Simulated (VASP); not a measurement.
**BaScO2F in VASP 6.6.1, single-point calculation**

INCAR

```
PREC = Accurate
IBRION = -1
LDAU = .TRUE.
LWAVE = .FALSE.
NBANDS = 24
GGA = PE
ISMEAR = -1
EDIFF = 1E-7
LDAUTYPE = 2
SIGMA = 0.02
LMAXMIX = 4
ISIF = 2
NELM = 120
LASPH = .TRUE.
LREAL = Auto
LCHARG = .FALSE.
LDAUU = 0 6.0 0 0
NSW = 0
LDAUL = -1 2 -1 -1
LDAUJ = 0 0 0 0
ENCUT = 520
```

KPOINTS

```
KPOINTS created by Atomic Simulation Environment
0
Gamma
6 6 6
0 0 0
```

POSCAR

```
Ba Sc O  F
 1.0000000000000000
     4.1635583613192075   -0.0000000000000000    0.0000000000000000
    -0.0000000000000000    4.1635583613192075    0.0000000000000000
     0.0000000000000000    0.0000000000000000    4.1612342150243942
 Ba  Sc  O   F
   1   1   2   1
Cartesian
  2.0817791806596038  2.0817791806596038  2.0806171075121971
  0.0000000000000000 -0.0000000000000000  0.0000000000000000
  2.0817791806596038 -0.0000000000000000  0.0000000000000000
 -0.0000000000000000  2.0817791806596038  0.0000000000000000
  0.0000000000000000 -0.0000000000000000  2.0806171075121971
```

The recommended PBE PAW datasets give the neutral cell 40 valence electrons.

Command

```
mpirun -np 1 vasp_std
```

OSZICAR

```
N       E                     dE             d eps       ncg     rms          rms(c)
DAV:   1     0.514885895773E+03    0.51489E+03   -0.19632E+04  1936   0.170E+03
DAV:   2     0.165578553070E+02   -0.49833E+03   -0.49211E+03  2656   0.515E+02
DAV:   3    -0.402465911249E+02   -0.56804E+02   -0.55527E+02  2904   0.167E+02
DAV:   4    -0.424436401498E+02   -0.21970E+01   -0.21921E+01  2784   0.304E+01
DAV:   5    -0.424979104813E+02   -0.54270E-01   -0.54245E-01  2672   0.434E+00    0.171E+01
DAV:   6    -0.345272364855E+02    0.79707E+01   -0.49321E+01  3064   0.567E+01    0.740E+00
DAV:   7    -0.343469484792E+02    0.18029E+00   -0.22980E+00  2928   0.109E+01    0.361E+00
DAV:   8    -0.342489183292E+02    0.98030E-01   -0.46492E-01  3032   0.714E+00    0.655E-01
DAV:   9    -0.342480059152E+02    0.91241E-03   -0.40466E-02  2592   0.151E+00    0.341E-01
DAV:  10    -0.342497671448E+02   -0.17612E-02   -0.93203E-03  2920   0.114E+00    0.962E-02
DAV:  11    -0.342500025786E+02   -0.23543E-03   -0.50268E-04  2848   0.200E-01    0.525E-02
DAV:  12    -0.342500831132E+02   -0.80535E-04   -0.27735E-04  2872   0.149E-01    0.223E-02
DAV:  13    -0.342500782530E+02    0.48602E-05   -0.12759E-04  2976   0.984E-02    0.877E-03
DAV:  14    -0.342500755574E+02    0.26956E-05   -0.23321E-05  2968   0.516E-02    0.305E-03
DAV:  15    -0.342500755670E+02   -0.96043E-08   -0.13468E-06  2816   0.135E-02    0.745E-04
DAV:  16    -0.342500757078E+02   -0.14079E-06   -0.63595E-08  1744   0.238E-03    0.364E-04
DAV:  17    -0.342500756782E+02    0.29608E-07   -0.24357E-08  1712   0.183E-03
   1 F= -.34250076E+02 E0= -.34250076E+02  d E =-.337024E-12
```

Standard output (part)

```
POSCAR found type information on POSCAR BaScO F
 POSCAR found :  4 types and       5 ions
|     You have a (more or less) 'small supercell' and for smaller cells       |
|     it is recommended to use the reciprocal-space projection scheme!        |
|     The real-space optimization is not efficient for small cells and it     |
|     is also less accurate ...                                               |
|     Therefore, set LREAL=.FALSE. in the INCAR file.                         |
 LDA part: xc-table for (Slater+PW92), standard interpolation
 POSCAR, INCAR and KPOINTS ok, starting setup
 WAVECAR not read
 entering main loop
```

From OUTCAR

```
k-points           NKPTS =     40   k-points in BZ     NKDIM =     40   number of bands    NBANDS=     24

   NELECT =      40.0000    total number of electrons

   dimension x,y,z NGX =    32 NGY =   32 NGZ =   32
   dimension x,y,z NGXF=    64 NGYF=   64 NGZF=   64

  energy-cutoff  :      520.00
  volume of cell :       72.14
      direct lattice vectors                 reciprocal lattice vectors
     4.163558361  0.000000000  0.000000000     0.240179172  0.000000000  0.000000000
     0.000000000  4.163558361  0.000000000     0.000000000  0.240179172  0.000000000
     0.000000000  0.000000000  4.161234215     0.000000000  0.000000000  0.240313318

 k-points in reciprocal lattice and weights: KPOINTS created by Atomic Simulation Env
   0.00000000  0.00000000  0.00000000       0.005
   0.16666667  0.00000000  0.00000000       0.019
   0.33333333  0.00000000  0.00000000       0.019
   0.50000000  0.00000000  0.00000000       0.009
   0.16666667  0.16666667  0.00000000       0.019
   0.33333333  0.16666667  0.00000000       0.037
   0.50000000  0.16666667  0.00000000       0.019
   0.33333333  0.33333333  0.00000000       0.019
   ...

 E-fermi :   3.8234

 k-point     1 :       0.0000    0.0000    0.0000
  band No.  band energies     occupation
      1     -45.8574      2.00000
      2     -24.7551      2.00000
      3     -24.3783      2.00000
      4     -24.3783      2.00000
      5     -23.0290      2.00000
      6     -21.0996      2.00000
      7     -13.0066      2.00000
      8     -12.5562      2.00000
      9      -8.2131      2.00000
     10      -8.2131      2.00000
     11      -7.9351      2.00000
     12      -2.6350      2.00000
     13      -2.2508      2.00000
     14      -2.2508      2.00000
     15       1.5590      2.00000
     16       1.5590      2.00000
     17       2.1685      2.00000
     18       2.1791      2.00000
     19       2.9159      2.00000
     20       2.9159      2.00000
     21       6.6818      0.00000
     22       6.9042      0.00000
     23       7.3834      0.00000
     24       7.3961      0.00000

 k-point     2 :       0.1667    0.0000    0.0000
  band No.  band energies     occupation
      1     -45.8569      2.00000
      2     -24.7544      2.00000
      3     -24.4066      2.00000
      4     -24.3776      2.00000
      5     -22.9967      2.00000
      6     -21.1236      2.00000
      7     -12.9575      2.00000
      8     -12.5306      2.00000
      9      -8.1800      2.00000
     10      -8.1758      2.00000
     11      -7.9101      2.00000
     12      -2.6468      2.00000
     13      -2.3580      2.00000
     14      -2.3508      2.00000
     15       1.2596      2.00000
     16       1.5999      2.00000
     17       1.9759      2.00000
     18       2.0550      2.00000
     19       2.4438      2.00000
     20       2.7237      2.00000
     21       7.0595      0.00000
     22       7.3816      0.00000
     23       7.5107      0.00000
     24       7.8588      0.00000

 ...

  Total        5.0388877      5.0388877      4.0682352      0.0000000     -0.0000000      0.0000000
  in kB      111.9164134    111.9164134     90.3576996      0.0000000     -0.0000000      0.0000000
  external PRESSURE =     104.7301755 kB  Pullay stress =       0.0000000 kB

 POSITION                                       TOTAL-FORCE (eV/Angst)
 -----------------------------------------------------------------------------------
      2.08178      2.08178      2.08062         0.000000      0.000000      0.000000
      0.00000      0.00000      0.00000         0.000000      0.000000      0.000000
      2.08178      0.00000      0.00000         0.000000      0.000000      0.000000
      0.00000      2.08178      0.00000         0.000000      0.000000      0.000000
      0.00000      0.00000      2.08062         0.000000      0.000000      0.000000
 -----------------------------------------------------------------------------------
    total drift:                                0.000000      0.000000     -0.000000

  FREE ENERGIE OF THE ION-ELECTRON SYSTEM (eV)
  ---------------------------------------------------
  free  energy   TOTEN  =       -34.2500756782 eV

  energy  without entropy=      -34.2500756782  energy(sigma->0) =      -34.25007568
```

It converged. Results: gap between bands v and c on the k mesh 3.33 eV; least direct gap on the k mesh 3.77 eV; pressure 10.5 GPa. Band v is the last that the valence electrons fill when counted band by band, and c is the next.

On sound settings PBE gives a gap of 3.07 eV on its mesh and a pressure of 4.0 GPa for the intended cell.

The run took about 1.8 min on one core of a shared host (Intel Xeon Platinum 8488C) and held 0.21 GiB at most.
